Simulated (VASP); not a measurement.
# LaMg2: cell size against the level of theory

How close do the usual functionals, with and without dispersion, come to the cell of LaMg2? The levels: PBEsol, LDA, PBE, r2SCAN and PBEsol + D3(BJ). The start is a cell from a database of measured crystal structures.

Calculated with VASP 6.6.1; PBEsol; plane waves and PAW (La, Mg), in the first sound run; inputs show where later runs differ.

This is a report of a sequence of runs, with most program output left out.

**1. The structure**

Before any relaxation, the start is as follows. The structure is cubic, space group Fd-3m (No. 227). The conventional cell has a = 8.810 Å, b = 8.810 Å, c = 8.810 Å, α = 90.00°, β = 90.00°, γ = 90.00°. La has 12 Mg at 3.65 Å and 4 La at 3.81 Å nearest. Mg has 6 Mg at 3.11 Å and 6 La at 3.65 Å nearest. Farther neighbours are not listed.

Coordinates:

```xyz
6
Lattice="0.0000 4.4050 4.4050 4.4050 0.0000 4.4050 4.4050 4.4050 0.0000" Properties=species:S:1:pos:R:3 pbc="T T T"
La    6.6075    6.6075    6.6075
La    4.4050    4.4050    4.4050
Mg    1.1013    1.1013    1.1013
Mg    1.1013    3.3038    3.3038
Mg    3.3037    3.3037    1.1013
Mg    3.3038    1.1013    3.3037
```

**2. Relaxation with PBEsol**

The start need not lie at this functional's minimum. ISIF = 3 frees volume, shape and positions, and EDIFFG sets the threshold on forces and stress at which the search stops. PBEsol restores the gradient expansion of exchange and is tuned for the cells of solids.

Input file INCAR:

```
SYSTEM = LaMg2
PREC = Accurate
ENCUT = 520
EDIFF = 1E-06
NELM = 100
ISMEAR = -1
SIGMA = 0.05
LREAL = .FALSE.
ALGO = Normal
GGA = PS
NBANDS = 21
LASPH = .TRUE.
LORBIT = 11
LWAVE = .FALSE.
LCHARG = .FALSE.
KPAR = 2
IBRION = 2
NSW = 60
ISIF = 3
EDIFFG = -0.01
```

Input file POSCAR:

```
LaMg2
1.0
    0.0000000000      4.4050000000      4.4050000000
    4.4050000000      0.0000000000      4.4050000000
    4.4050000000      4.4050000000      0.0000000000
La Mg
2 4
Direct
    0.7500000000      0.7500000000      0.7500000000
    0.5000000000      0.5000000000      0.5000000000
    0.1250000000      0.1250000000      0.1250000000
    0.6250000000      0.1250000000      0.1250000000
    0.1250000000      0.1250000000      0.6250000000
    0.1250000000      0.6250000000      0.1250000000
```

Input file KPOINTS:

```
Automatic mesh
0
Gamma
5 5 5
0 0 0
```

Potentials, in the order of the species: La and Mg (PBE family, release 64).

Launch:

```console
> mpirun -np 2 vasp_std
```

Elapsed: 2.3 min, on 2 MPI ranks of Intel Xeon Platinum 8259CL at 2.50GHz (Skylake/Cascade Lake), shared host; peak memory 0.69 GiB.

The k-mesh is coarse for a metal. The PAW data sets were made with PBE, which is usual practice but a small mismatch for other functionals. The run keeps the 48 symmetry operations of its start, so it cannot find a distortion of lower symmetry.

Relaxation path:

| step | energy less that of the first step (eV) | largest force (eV/Å) | pressure (GPa) | volume (Å³) |
| --- | --- | --- | --- | --- |
| 1 | 0.0000 | 0.0000 | -1.63 | 170.95 |
| 2 | -0.0400 | 0.0000 | -0.15 | 163.89 |
| 3 | -0.0403 | 0.0000 | 0.06 | 163.24 |
| 4 | -0.0403 | 0.0000 | -0.04 | 163.43 |

| conventional cell, symmetrised | before | after | change |
| --- | --- | --- | --- |
| a (Å) | 8.810 | 8.679 | -1.5 % |
| b (Å) | 8.810 | 8.679 | -1.5 % |
| c (Å) | 8.810 | 8.679 | -1.5 % |
| volume (Å³/atom) | 28.49 | 27.24 | -4.4 % |

Final coordinates:

```
La Mg
1.0
     0.00000    4.33943    4.33943
     4.33943    0.00000    4.33943
     4.33943    4.33943    0.00000
La Mg
2 4
Cartesian
  6.5092 6.5092 6.5092
  4.3394 4.3394 4.3394
  1.0849 1.0849 1.0849
  1.0849 3.2546 3.2546
  3.2546 3.2546 1.0849
  3.2546 1.0849 3.2546
```

Numbers from this step:

```
electrons                       : 30
bands                           : 21
irreducible k-points            : 10
symmetry operations             : 48
free energy (TOTEN)             : -18.28 eV
energy at zero smearing         : -18.26 eV
Fermi energy                    : 4.828 eV
pressure                        : -0.03614 GPa
metallic                        : yes
SCF cycles over all ionic steps : 41
```

It ends with forces that vanish by symmetry and a pressure of -0.04 GPa. The volume lies -4.4 % from that of the database's start, which holds the thermal and zero-point expansion of its experiment. The conventional cell has a = 8.679 Å.

**3. Relaxation with LDA**

This step: LDA; plane waves and PAW (La, Mg) (VASP 6.6.1).

LDA, the lowest rung, knows the local density alone.

Edit INCAR of step 2 so:

```diff
@@ -9,3 +9,3 @@
 ALGO = Normal
-GGA = PS
+GGA = CA
 NBANDS = 21
```

POSCAR is that of step 2.

KPOINTS is that of step 2.

Launch:

```console
> mpirun -np 2 vasp_std
```

Run time: 84 s. Hardware: 2 MPI ranks; peak memory 0.54 GiB; 2.6 min of CPU time.

The PAW data sets were made with PBE, though LDA sets exist; this is a small mismatch.

Step by step:

| step | energy less that of the first step (eV) | largest force (eV/Å) | pressure (GPa) | volume (Å³) |
| --- | --- | --- | --- | --- |
| 1 | 0.0000 | 0.0000 | -2.93 | 170.95 |
| 2 | -0.1318 | 0.0000 | -0.26 | 158.37 |
| 3 | -0.1326 | 0.0000 | 0.00 | 157.37 |

| conventional cell, symmetrised | before | after | change |
| --- | --- | --- | --- |
| a (Å) | 8.810 | 8.570 | -2.7 % |
| b (Å) | 8.810 | 8.570 | -2.7 % |
| c (Å) | 8.810 | 8.570 | -2.7 % |
| volume (Å³/atom) | 28.49 | 26.23 | -7.9 % |

Final coordinates:

```xyz
6
Lattice="0.0000 4.2851 4.2851 4.2851 0.0000 4.2851 4.2851 4.2851 0.0000" Properties=species:S:1:pos:R:3 pbc="T T T"
La    6.4277    6.4277    6.4277
La    4.2851    4.2851    4.2851
Mg    1.0713    1.0713    1.0713
Mg    1.0713    3.2139    3.2139
Mg    3.2139    3.2139    1.0713
Mg    3.2139    1.0713    3.2139
```

This step gave:

```yaml
free_energy_toten: -18.99 eV
energy_at_zero_smearing: -18.97 eV
fermi_energy: 4.960 eV
pressure: -0.003575 GPa
scf_cycles_over_all_ionic_steps: 33
```

It ends at 26.23 Å³/atom, -7.9 % from the start, with 0.00 GPa left. The conventional cell has a = 8.570 Å.

**4. Relaxation with PBE**

This step: PBE; plane waves and PAW (La, Mg) (VASP 6.6.1).

PBE, the usual starting point, adds the gradient of the density.

Edit INCAR of step 3 so:

```diff
@@ -9,3 +9,3 @@
 ALGO = Normal
-GGA = CA
+GGA = PE
 NBANDS = 21
```

POSCAR is that of step 3.

KPOINTS is that of step 3.

Launch:

```console
> mpirun -np 2 vasp_std
```

Run time: 71 s. Hardware: 2 MPI ranks; peak memory 0.68 GiB; 2.2 min of CPU time.

The steps of the relaxation:

| step | energy less that of the first step (eV) | largest force (eV/Å) | pressure (GPa) | volume (Å³) |
| --- | --- | --- | --- | --- |
| 1 | 0.0000 | 0.0000 | -0.41 | 170.95 |
| 2 | -0.0025 | 0.0000 | -0.03 | 169.15 |

| conventional cell, symmetrised | before | after | change |
| --- | --- | --- | --- |
| a (Å) | 8.810 | 8.779 | -0.4 % |
| b (Å) | 8.810 | 8.779 | -0.4 % |
| c (Å) | 8.810 | 8.779 | -0.4 % |
| volume (Å³/atom) | 28.49 | 28.19 | -1.0 % |

Final coordinates:

```xyz
6
Lattice="0.0000 4.3895 4.3895 4.3895 0.0000 4.3895 4.3895 4.3895 0.0000" Properties=species:S:1:pos:R:3 pbc="T T T"
La    6.5843    6.5843    6.5843
La    4.3895    4.3895    4.3895
Mg    1.0974    1.0974    1.0974
Mg    1.0974    3.2921    3.2921
Mg    3.2921    3.2921    1.0974
Mg    3.2921    1.0974    3.2921
```

It ends at 28.19 Å³/atom, -1.0 % from the start, with -0.03 GPa left. The conventional cell has a = 8.779 Å. Against its usual tendency, PBE gives a cell smaller than the listed one.

**5. Relaxation with r2SCAN**

This step: r2SCAN; plane waves and PAW (La, Mg) (VASP 6.6.1).

r2SCAN adds the kinetic-energy density, costs more than a GGA and is run with LASPH.

Edit INCAR of step 4 so:

```diff
@@ -9,5 +9,5 @@
 ALGO = Normal
-GGA = PE
+METAGGA = R2SCAN
+LASPH = .TRUE.
 NBANDS = 21
-LASPH = .TRUE.
 LORBIT = 11
```

POSCAR is that of step 4.

KPOINTS is that of step 4.

Launch:

```console
> mpirun -np 2 vasp_std
```

Run time: 3.8 min. Hardware: 2 MPI ranks; peak memory 0.76 GiB; 7.1 min of CPU time.

Relaxation path:

| step | energy less that of the first step (eV) | largest force (eV/Å) | pressure (GPa) | volume (Å³) |
| --- | --- | --- | --- | --- |
| 1 | 0.0000 | 0.0000 | -0.41 | 170.95 |
| 2 | -0.0024 | 0.0000 | -0.02 | 169.14 |

| conventional cell, symmetrised | before | after | change |
| --- | --- | --- | --- |
| a (Å) | 8.810 | 8.779 | -0.4 % |
| b (Å) | 8.810 | 8.779 | -0.4 % |
| c (Å) | 8.810 | 8.779 | -0.4 % |
| volume (Å³/atom) | 28.49 | 28.19 | -1.1 % |

Final coordinates:

```xyz
6
Lattice="0.0000 4.3894 4.3894 4.3894 0.0000 4.3894 4.3894 4.3894 0.0000" Properties=species:S:1:pos:R:3 pbc="T T T"
La    6.5841    6.5841    6.5841
La    4.3894    4.3894    4.3894
Mg    1.0974    1.0974    1.0974
Mg    1.0974    3.2921    3.2921
Mg    3.2921    3.2921    1.0974
Mg    3.2921    1.0974    3.2921
```

It ends at 28.19 Å³/atom, -1.1 % from the start, with -0.02 GPa left. The conventional cell has a = 8.779 Å.

**6. Relaxation with PBEsol + D3(BJ)**

This step: PBEsol with D3(BJ); plane waves and PAW (La, Mg) (VASP 6.6.1).

A dispersion term adds the long-range attraction that semilocal functionals lack. D3 with Becke-Johnson damping keeps a finite attraction at short range.

Edit INCAR of step 5 so:

```diff
@@ -9,5 +9,6 @@
 ALGO = Normal
-METAGGA = R2SCAN
+GGA = PS
+IVDW = 12
+NBANDS = 21
 LASPH = .TRUE.
-NBANDS = 21
 LORBIT = 11
```

POSCAR is that of step 5.

KPOINTS is that of step 5.

Launch:

```console
> mpirun -np 2 vasp_std
```

Wall time 2.2 min (2 MPI ranks); peak memory 0.74 GiB.

After so large a change of volume the plane waves of the start cell no longer fit, so the final stress carries a basis-set error. Dispersion corrections of this kind ignore metallic screening and tend to overbind metals.

It ends at 25.75 Å³/atom, -9.6 % from the start, with -0.02 GPa left. The conventional cell has a = 8.518 Å. Against plain PBEsol, the dispersion term moves a by -1.9 %.

**7. The cells as a table**

This step: relaxed cells at several levels; plane waves and PAW (VASP 6.6.1).

Derived from the runs above.

Lengths are those of the conventional cell; cost is the wall time of each run, as given at its step, times its ranks, without the set-up around it. Results by level, by row:

| level | volume (Å³/atom) | change from the start (%) | a (Å) | cost (core minutes) |
| --- | --- | --- | --- | --- |
| PBEsol | 27.24 | -4.4 | 8.679 | 4.57 |
| LDA | 26.23 | -7.9 | 8.57 | 2.8 |
| PBE | 28.19 | -1 | 8.779 | 2.37 |
| r2SCAN | 28.19 | -1.1 | 8.779 | 7.5 |
| PBEsol + D3(BJ) | 25.75 | -9.6 | 8.518 | 4.43 |

**8. What came out**

```json
{
 "volume, PBEsol": "27.24 Å³/atom",
 "volume, LDA": "26.23 Å³/atom",
 "volume, PBE": "28.19 Å³/atom",
 "volume, r2SCAN": "28.19 Å³/atom",
 "volume, PBEsol + D3(BJ)": "25.75 Å³/atom"
}
```

What this shows: For LaMg2 the levels give volumes between 25.75 Å³/atom (PBEsol + D3(BJ)) and 28.19 Å³/atom (PBE), a spread of 9.5 %, while the cost of the finished runs spans a factor of 3.2. Against the volume of the start, a cell from experiment, PBE and r2SCAN come nearest (-1.0 %) and PBEsol + D3(BJ) lies farthest (-9.6 %); thermal expansion is in that cell alone. Within 2 % of it: PBE and r2SCAN. The costs hold the number of ionic steps as well as the price of the functional. Adding D3(BJ) to PBEsol changes the volume by -5.5 % (a by -1.9 %). Pairwise corrections of the D and TS kind ignore the screening in a metal, so they may overbind here. Within 0.02 Å all end in space group Fd-3m; the runs can't lower the symmetry of the start. The k-sampling is coarse for a metal, so the Fermi level, pressures and the shape of the cell carry errors. Each is a single relaxation on the plane waves of the start cell, so larger changes of volume carry a basis-set error that was not tested here. Zero-point and thermal expansion are not included.

[Lines on the potential files, build, host, timing and source positions are cut from VASP's logs without a mark.]

[Logs are printed without paths, hosts, clocks, repeated set-up lines and the standing remarks that a program may print on its own settings, such as how far it seeks lower states.]

[Hosts, paths, dates, database ids (printed as entryN), source tags and the programs' standing remarks are cut or masked in the printed files.]

[A measured line is paired with the nearest computed mode of its activity, which favours agreement.]

[In band tables of VASP the shares of atoms and orbitals are scaled to a sum of 1 inside the atoms' spheres.]
